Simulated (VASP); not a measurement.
# ZrTi (P-6m2) in VASP: notebook, part 2 of 2

VASP 6.6.1. The steps go on from the part before.

## Step 3: Single point, PBEsol

File INCAR:

```
PREC     = Accurate       # precision mode
ENCUT    = 520            # plane-wave cutoff, eV
EDIFF    = 1E-6           # SCF threshold, eV
ISMEAR   = 1              # smearing method
SIGMA    = 0.1            # smearing width, eV
LREAL    = F              # projectors in reciprocal space
LASPH    = T              # aspherical terms in the spheres
NELM     = 60             # most SCF steps
ALGO     = Normal         # electronic algorithm
ISIF     = 2              # what is computed and relaxed
LWAVE    = F              # write WAVECAR
LCHARG   = F              # write CHGCAR
GGA      = PS             # functional
NBANDS   = 19             # bands
```

File KPOINTS:

```
regular mesh
0
Gamma
  11 11 6
```

File POSCAR:

```
ZrTi
1.0
    3.1089900000      0.0000000000      0.0000000000
   -1.5544950000      2.6924643201      0.0000000000
    0.0000000000      0.0000000000      4.9204700000
Zr Ti
1 1
Direct
    0.0000000000      0.0000000000      0.0000000000
    0.3333333333      0.6666666667      0.5000000000
```

Potentials or basis: VASP PAW PBE potentials, release 64 (Zr_sv, Ti_sv).

Run with:

```
$ cat potpaw_PBE.64/Zr_sv/POTCAR potpaw_PBE.64/Ti_sv/POTCAR > POTCAR
$ mpirun -np 1 vasp_std > vasp.out
```

OUTCAR:

```text
PREC = Accurate
   ENCUT = 520
   EDIFF = 1E-6
   ISMEAR = 1
   LREAL = F
   LASPH = T
   NELM = 60
   ISIF = 2
   GGA = PS

 ion  position               nearest neighbor table
   1  0.000  0.000  0.000-   2 3.05   2 3.05   2 3.05   2 3.05   2 3.05   2 3.05
   2  0.333  0.667  0.500-   1 3.05   1 3.05   1 3.05   1 3.05   1 3.05   1 3.05

  LATTYP: Found a hexagonal cell.
 ALAT       =     3.1089900000
 C/A-ratio  =     1.5826586769

  Lattice vectors:

 A1 = (   3.1089900000,   0.0000000000,   0.0000000000)
 A2 = (  -1.5544950000,   2.6924643201,   0.0000000000)
 A3 = (   0.0000000000,   0.0000000000,   4.9204700000)

Analysis of symmetry for initial positions (statically):
=====================================================================
 Subroutine PRICEL returns:
 Original cell was already a primitive cell.

 Routine SETGRP: Setting up the symmetry group for a
 hexagonal supercell.

 Subroutine GETGRP returns: Found 12 space group operations
 (whereof 12 operations were pure point group operations)
 out of a pool of 24 trial point group operations.

The static configuration has the point symmetry D_3h.

Analysis of symmetry for dynamics (positions and initial velocities):
=====================================================================
 Subroutine PRICEL returns:
 Original cell was already a primitive cell.

 Routine SETGRP: Setting up the symmetry group for a
 hexagonal supercell.

 Subroutine GETGRP returns: Found 12 space group operations
 (whereof 12 operations were pure point group operations)
 out of a pool of 24 trial point group operations.

The dynamic configuration has the point symmetry D_3h.

 Subroutine INISYM returns: Found 12 space group operations
 (whereof 12 operations are pure point group operations),
 and found     1 'primitive' translations

----------------------------------------------------------------------------------------

                                     Primitive cell

  volume of cell :      41.1885

  direct lattice vectors                    reciprocal lattice vectors
     3.108990000  0.000000000  0.000000000     0.321647866  0.185703482  0.000000000
    -1.554495000  2.692464320  0.000000000     0.000000000  0.371406964  0.000000000
     0.000000000  0.000000000  4.920470000     0.000000000  0.000000000  0.203232618

  length of vectors
     3.108990000  3.108990000  4.920470000     0.371406964  0.371406964  0.203232618

  position of ions in fractional coordinates (direct lattice)
     0.000000000  0.000000000  0.000000000
     0.333333333  0.666666667  0.500000000

  ion indices of the primitive-cell ions
   primitive index   ion index
                 1           1
                 2           2

----------------------------------------------------------------------------------------

 KPOINTS: regular mesh

Automatic generation of k-mesh.
 Grid dimensions read from file:
 generate k-points for:   11   11    6

 Generating k-lattice:

  Cartesian coordinates                     Fractional coordinates (reciprocal lattice)
     0.029240715  0.016882135  0.000000000     0.090909091  0.000000000  0.000000000
     0.000000000  0.033764269  0.000000000     0.000000000  0.090909091  0.000000000
     0.000000000  0.000000000  0.033872103     0.000000000  0.000000000  0.166666667

  Length of vectors
     0.033764269  0.033764269  0.033872103

  Shift w.r.t. Gamma in fractional coordinates (k-lattice)
     0.000000000  0.000000000  0.000000000

 Subroutine IBZKPT returns following result:
 ===========================================

 Found     64 irreducible k-points:

 Following reciprocal coordinates:
            Coordinates               Weight
  0.000000  0.000000  0.000000      1.000000
  0.090909 -0.000000  0.000000      6.000000
  0.181818  0.000000  0.000000      6.000000
  0.272727  0.000000  0.000000      6.000000
  0.363636  0.000000  0.000000      6.000000
  0.454545 -0.000000  0.000000      6.000000
[... 16 lines left out ...]
  0.090909  0.090909  0.166667     12.000000
  0.181818  0.090909  0.166667     24.000000
 [... further k-points ...]
   k-points           NKPTS =     64   k-points in BZ     NKDIM =     64   number of bands    NBANDS=     19
   number of dos      NEDOS =    301   number of ions     NIONS =      2
   total plane-waves  NPLWV =  23040
   dimension x,y,z NGX =    24 NGY =   24 NGZ =   40
   dimension x,y,z NGXF=    48 NGYF=   48 NGZF=   80
   ions per type =               1   1
   NGX,Y,Z   is equivalent  to a cutoff of  12.83, 12.83, 13.51 a.u.
   NGXF,Y,Z  is equivalent  to a cutoff of  25.67, 25.67, 27.03 a.u.
 SYSTEM =  unknown system
   PREC   = accura    normal or accurate (medium, high low for compatibility)
   ISTART =      0    job   : 0-new  1-cont  2-samecut
   ICHARG =      2    charge: 1-file 2-atom 10-const
   ISPIN  =      1    spin polarized calculation?
   LNONCOLLINEAR =      F non collinear calculations
   LSORBIT =      F    spin-orbit coupling
   LASPH  =      T    aspherical Exc in radial PAW
   ENCUT  =  520.0 eV  38.22 Ry    6.18 a.u.   5.78  5.78  9.15*2*pi/ulx,y,z
   NELM   =     60;   NELMIN=  2; NELMDL= -5     # of ELM steps
   EDIFF  = 0.1E-05   stopping-criterion for ELM
   LREAL  =      F    real-space projection
   EDIFFG = 0.1E-04   stopping-criterion for IOM
   NSW    =      0    number of steps for IOM
   IBRION =     -1    ionic relax: 0-MD 1-quasi-New 2-CG
   NFREE  =      0    steps in history (QN), initial steepest desc. (CG)
   ISIF   =      2    stress and relaxation
   ISYM   =      2    0-nonsym 1-usesym 2-fastsym
   POTIM  = 0.5000    time-step for ionic-motion
   TEBEG  =    0.0;   TEEND  =   0.0 temperature during run
   PSTRESS=    0.0 pullay stress
   NELECT =      24.0000    total number of electrons
   NUPDOWN=      -1.0000    fix difference up-down
   EMIN   =  10.00;   EMAX   =-10.00  energy-range for DOS
   EFERMI =   0.00;   METHOD = LEGACY
   ISMEAR =     1;   SIGMA  =   0.10  broadening in eV -4-tet -1-fermi 0-gaus
   EFERMI_NEDOS =   21; number of points for ismear=-14 and -15
   IALGO  =     38    algorithm
   IMIX   =      4    mixing-type and parameters
     AMIX     =   0.40;   BMIX     =  1.00
     AMIX_MAG =   1.60;   BMIX_MAG =  1.00
  volume/ion in A,a.u.               =      20.59       138.98
  Fermi-wavevector in a.u.,A,eV,Ry     =   1.367372  2.583958 25.438890  1.869706
  Thomas-Fermi vector in A             =   2.493430
   LORBIT       =      0    0 simple, 1 ext, 2 COOP (PROOUT), +10 PAW based schemes
   GGA     = PS    functional components
   LHFCALC =     F    Hartree Fock is set to
   AEXX    =    0.0000 exact exchange contribution
   IVDW    =     0    specifies the selected vdW correction
   LEPSILON=     F    determine dielectric tensor
   LRPA    =     F    only Hartree local field effects (RPA)
 non-spin polarized calculation
 Methfessel and Paxton  Order N= 1 SIGMA  =   0.10
  energy-cutoff  :      520.00
  volume of cell :       41.19
 maximum number of plane-waves:      1126
 NGX is ok and might be reduce to    24
   NGX = 11   NGY = 11   NGZ = 19

 number of electron      23.9999999 magnetization

 Free energy of the ion-electron system (eV)
  ---------------------------------------------------
  ext. energy  EPLUGINS =         0.00000000
  ---------------------------------------------------
  free energy    TOTEN  =       -17.24022707 eV

  energy without entropy =      -17.24059296  energy(sigma->0) =      -17.24034903

 E-fermi :   8.4025     XC(G=0): -11.3215

 val. band max:        8.3998909279   @ k =   0.0909   0.0909   0.1667
 cond. band min:       8.4050611185   @ k =   0.3636   0.2727   0.5000
 fundamental gap:      0.0051701906
 Fermi energy:         8.4024683652

 k-point     1 :       0.0000    0.0000    0.0000
  band No.  band energies     occupation
      1     -48.3743      2.00000
      2     -40.0542      2.00000
      3     -24.7874      2.00000
      4     -24.5345      2.00000
      5     -24.5345      2.00000
      6     -18.1634      2.00000
[... 11 lines left out ...]
     18       9.9396     -0.00000
     19      12.6504      0.00000

 k-point     2 :       0.0909   -0.0000    0.0000
  band No.  band energies     occupation
      1     -48.3715      2.00000
      2     -40.0436      2.00000
      3     -24.7831      2.00000
      4     -24.5560      2.00000
      5     -24.5396      2.00000
      6     -18.1534      2.00000
[... 476 lines left out ...]
 k-point    24 :       0.1818    0.0909    0.1667
  band No.  band energies     occupation
      1     -48.3573      2.00000
      2     -39.9911      2.00000
      3     -24.7603      2.00000
      4     -24.6573      2.00000
      5     -24.5693      2.00000
      6     -18.1087      2.00000
[... 11 lines left out ...]
     18      11.5404      0.00000
     19      12.5982      0.00000

 [... further k-points ...]
[... 5 lines left out ...]
  --------------------------------------------------------------------------------------
  -------------------------------------------------------------------------------------
  Total       -1.1122622     -1.1122622     -1.1992583      0.0000000      0.0000000      0.0000000
  in kB      -43.2655165    -43.2655165    -46.6495489      0.0000000      0.0000000      0.0000000
  external PRESSURE =     -44.3935273 kB  Pullay stress =       0.0000000 kB

 VOLUME and BASIS-vectors are now :
 -----------------------------------------------------------------------------
  energy-cutoff  :      520.00
  volume of cell :       41.19
      direct lattice vectors                 reciprocal lattice vectors
     3.108990000  0.000000000  0.000000000     0.321647866  0.185703482  0.000000000
    -1.554495000  2.692464320  0.000000000     0.000000000  0.371406964  0.000000000
     0.000000000  0.000000000  4.920470000     0.000000000  0.000000000  0.203232618

 POSITION                                       TOTAL-FORCE (eV/Angst)
 -----------------------------------------------------------------------------------
      0.00000      0.00000      0.00000        -0.000000      0.000000      0.000000
     -0.00000      1.79498      2.46023         0.000000     -0.000000      0.000000
 -----------------------------------------------------------------------------------
    total drift:                                0.000000     -0.000000     -0.000000

  FREE ENERGIE OF THE ION-ELECTRON SYSTEM (eV)
  ---------------------------------------------------
  free  energy   TOTEN  =       -17.2402270657 eV

  energy  without entropy=      -17.2405929647  energy(sigma->0) =      -17.24034903
```

Run time: 23 s. Hardware: 1 thread of Intel Xeon Platinum 8488C (Sapphire Rapids), shared host; peak memory 0.19 GiB.

Results:

```yaml
Free_energy: -17.2402 eV
Pressure: -4.4 GPa
Band_gap_on_the_k_mesh: zero (band 12 reaches 9.15 eV, above the bottom of band 13 at 8.19 eV)
```

Stress tensor (GPa, compression positive):
```
-4.33  0.00  0.00
 0.00 -4.33  0.00
 0.00  0.00 -4.66
```

Caveat: the PAW data sets were made with another functional, which shifts forces and pressure a little.
